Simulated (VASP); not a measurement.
# Relaxed cell of Mg3Sb2: a test of cutoff and mesh, part 2 of 2

Aim: test the relaxed volume of Mg3Sb2 against cutoff and mesh. The starting structure is a measured crystal structure from the Crystallography Open Database. The first relaxation on each setting starts from this cell expanded by 3 % in volume.

VASP 6.6.1.

Results so far: reference 25.83 Å³ an atom; a cutoff of 200 eV 25.80 Å³ an atom; a 4×4×3 mesh 25.85 Å³ an atom.

The database entry behind the starting cell is an old determination (1933), so it need not match the best structure at ambient conditions.

## 5. Relaxation with a cutoff of 600 eV

Level of this step: PBEsol; plane waves and PAW (Sb, Mg) (VASP).

Against step 2 the input has ENCUT = 600. This run starts from the cell of an earlier relaxation, which isn't shown; the restart sets up the plane waves anew.

INCAR

```
SYSTEM = Mg3Sb2
PREC = Accurate
ENCUT = 600
EDIFF = 1E-06
NELM = 100
ISMEAR = 1
SIGMA = 0.15
LREAL = .FALSE.
ALGO = Normal
GGA = PS
NBANDS = 14
LORBIT = 11
LWAVE = .FALSE.
LCHARG = .FALSE.
KPAR = 4
IBRION = 2
NSW = 50
ISIF = 3
EDIFFG = -0.004
```

POSCAR

```
Mg3Sb2
1.0
    4.5558216208      0.0000000000      0.0000000000
   -2.2779108104      3.9454572587      0.0000000000
    0.0000000000      0.0000000000      7.1851958706
Sb Mg
2 3
Direct
    0.6666666667      0.3333333333      0.7761917113
    0.3333333333      0.6666666667      0.2238082887
    0.6666666667      0.3333333333      0.3674585686
    0.3333333333      0.6666666667      0.6325414314
    0.0000000000      0.0000000000      0.0000000000
```

KPOINTS

```
Automatic mesh
0
Gamma
8 8 4
0 0 0
```

The projector-augmented-wave data sets are Sb and Mg (PBE family, release 64).

Started as:

```sh
> mpirun -np 4 vasp_std
```

The program printed:

```text
[... set-up lines as in an earlier step ...]
 entering main loop
       N       E                     dE             d eps       ncg     rms          rms(c)
DAV:   1     0.513303776739E+02    0.51330E+02   -0.57314E+03   980   0.985E+02
DAV:   2    -0.126572301477E+02   -0.63988E+02   -0.58386E+02  1238   0.130E+02
DAV:   3    -0.167294989536E+02   -0.40723E+01   -0.40107E+01  1292   0.349E+01
DAV:   4    -0.167876190724E+02   -0.58120E-01   -0.58094E-01  1130   0.478E+00
[...]
DAV:  10    -0.161602279547E+02   -0.12024E-04   -0.53027E-05  1220   0.448E-02    0.162E-02
DAV:  11    -0.161602336410E+02   -0.56863E-05   -0.10576E-05  1118   0.176E-02    0.429E-03
DAV:  12    -0.161602334102E+02    0.23080E-06   -0.25193E-06  1176   0.794E-03
   1 F= -.16160233E+02 E0= -.16160597E+02  d E =-.161602E+02
[...]
reached required accuracy - stopping structural energy minimisation
```

Run time: 32 s. Hardware: 4 MPI ranks of AMD EPYC 7R43, shared host; peak memory 1.1 GiB.

OUTCAR, selected parts (step 5):

```text
  Total       -0.0187262     -0.0187262     -0.0138943     -0.0000000      0.0000000      0.0000000
  in kB       -0.2323043     -0.2323043     -0.1723636     -0.0000000      0.0000000      0.0000000
  external PRESSURE =      -0.2123241 kB  Pullay stress =       0.0000000 kB

 POSITION                                       TOTAL-FORCE (eV/Angst)
 -----------------------------------------------------------------------------------
      2.27791      1.31515      5.57709        -0.000000      0.000000     -0.001293
     -0.00000      2.63030      1.60811         0.000000     -0.000000      0.001293
      2.27791      1.31515      2.64026        -0.000000      0.000000      0.002177
     -0.00000      2.63030      4.54493         0.000000     -0.000000     -0.002177
      0.00000      0.00000      0.00000         0.000000      0.000000      0.000000
 -----------------------------------------------------------------------------------
    total drift:                               -0.000000     -0.000000     -0.000000

  FREE ENERGIE OF THE ION-ELECTRON SYSTEM (eV)
  ---------------------------------------------------
  free  energy   TOTEN  =       -16.1602334102 eV

  energy  without entropy=      -16.1613247111  energy(sigma->0) =      -16.16059718

[... 2 parts as in an earlier step ...]

[... 2 further parts left out ...]
[key lines of the parts left out:]
E-fermi :   4.6572
```

With a cutoff of 600 eV the cell ends at 25.830 Å³ an atom, +0.00 % from the reference.

## 6. Relaxation with a 10×10×6 mesh

Against step 2 the input has a 10×10×6 mesh. This run starts from the cell of an earlier relaxation, which isn't shown; the restart sets up the plane waves anew.

Changes to INCAR since step 5:

```diff
@@ -2,3 +2,3 @@
 PREC = Accurate
-ENCUT = 600
+ENCUT = 450
 EDIFF = 1E-06
```

POSCAR

```
Mg3Sb2
1.0
    4.5549365200      0.0000000000      0.0000000000
   -2.2774682600      3.9446907390      0.0000000000
    0.0000000000      0.0000000000      7.1883793924
Sb Mg
2 3
Direct
    0.6666666667      0.3333333333      0.7761563322
    0.3333333333      0.6666666667      0.2238436678
    0.6666666667      0.3333333333      0.3674984688
    0.3333333333      0.6666666667      0.6325015312
    0.0000000000      0.0000000000      0.0000000000
```

KPOINTS

```
Automatic mesh
0
Gamma
10 10 6
0 0 0
```

Started as:

```sh
> mpirun -np 4 vasp_std
```

The program printed:

```text
[... set-up lines as in an earlier step ...]
 entering main loop
       N       E                     dE             d eps       ncg     rms          rms(c)
DAV:   1     0.397485353700E+02    0.39749E+02   -0.47535E+03  2016   0.768E+02
DAV:   2    -0.135508883482E+02   -0.53299E+02   -0.47954E+02  2480   0.117E+02
DAV:   3    -0.167435484965E+02   -0.31927E+01   -0.31247E+01  2694   0.304E+01
DAV:   4    -0.167874184727E+02   -0.43870E-01   -0.43845E-01  2328   0.417E+00
[...]
DAV:  10    -0.161605819856E+02   -0.11431E-04   -0.53390E-05  2546   0.450E-02    0.159E-02
DAV:  11    -0.161605874329E+02   -0.54473E-05   -0.11903E-05  2322   0.181E-02    0.489E-03
DAV:  12    -0.161605870263E+02    0.40656E-06   -0.30398E-06  2376   0.854E-03
   1 F= -.16160587E+02 E0= -.16160703E+02  d E =-.161606E+02
[...]
reached required accuracy - stopping structural energy minimisation
```

Wall time 36 s (4 MPI ranks); peak memory 1 GiB.

Parts of OUTCAR (step 6):

```text
  Total       -0.0124358     -0.0124358     -0.0175697      0.0000000      0.0000000     -0.0000000
  in kB       -0.1542620     -0.1542620     -0.2179463      0.0000000      0.0000000     -0.0000000
  external PRESSURE =      -0.1754901 kB  Pullay stress =       0.0000000 kB

 POSITION                                       TOTAL-FORCE (eV/Angst)
 -----------------------------------------------------------------------------------
      2.27747      1.31490      5.57931         0.000000     -0.000000     -0.001035
     -0.00000      2.62979      1.60907        -0.000000      0.000000      0.001035
      2.27747      1.31490      2.64172         0.000000     -0.000000      0.002642
     -0.00000      2.62979      4.54666        -0.000000      0.000000     -0.002642
      0.00000      0.00000      0.00000         0.000000      0.000000      0.000000
 -----------------------------------------------------------------------------------
    total drift:                               -0.000000      0.000000     -0.000000

  FREE ENERGIE OF THE ION-ELECTRON SYSTEM (eV)
  ---------------------------------------------------
  free  energy   TOTEN  =       -16.1605870263 eV

  energy  without entropy=      -16.1609357318  energy(sigma->0) =      -16.16070326

[... 1 part as in an earlier step ...]

[... 3 further parts left out ...]
[key lines of the parts left out:]
E-fermi :   4.5581
```

With a 10×10×6 mesh the cell ends at 25.832 Å³ an atom, +0.00 % from the reference.

## 7. The runs compared

| run | volume (Å³/atom) | change (%) | pressure left (GPa) | core minutes |
| --- | --- | --- | --- | --- |
| reference | 25.832 | - | -0.02 | 5.76 |
| a cutoff of 200 eV | 25.8 | -0.12 | 0.01 | 2.49 |
| a 4×4×3 mesh | 25.854 | 0.09 | 0.02 | 3.65 |
| a cutoff of 600 eV | 25.83 | 0.0 | -0.02 | 11.1 |
| a 10×10×6 mesh | 25.832 | 0.0 | -0.02 | 11.3 |

Core minutes are wall time times ranks, summed over the relaxations behind a row (those for a bulk modulus apart), on shared hosts.

## 8. What came out

| Quantity | Value |
| --- | --- |
| volume of the reference | 25.83 Å³/atom |
| volume against the reference, a cutoff of 200 eV | -0.12 % |
| volume against the reference, a 4×4×3 mesh | +0.09 % |
| volume against the reference, a cutoff of 600 eV | +0.00 % |
| volume against the reference, a 10×10×6 mesh | +0.00 % |

In words: The volume moves most with a cutoff of 200 eV: -0.12 % against the reference (450 eV, 8×8×4 mesh). On finer settings it changes by +0.00 % with a cutoff of 600 eV and +0.00 % with a 10×10×6 mesh. The axes move most with a 4×4×3 mesh: a by +0.4 % and c by -0.7 %, which partly cancels in the volume. The relaxations stop with up to 0.02 GPa left, which at a bulk modulus of 50 GPa, to name a scale, is 0.04 % of the volume, and more along a soft axis. Further runs on this material are not shown.

[Lines on the potential files, build, host, timing and source positions are cut from VASP's logs without a mark.]

[Logs are printed without paths, hosts, clocks, repeated set-up lines and the standing remarks that a program may print on its own settings, such as how far it seeks lower states.]

[Hosts, paths, dates, database ids (printed as entryN), source tags and the programs' standing remarks are cut or masked in the printed files.]
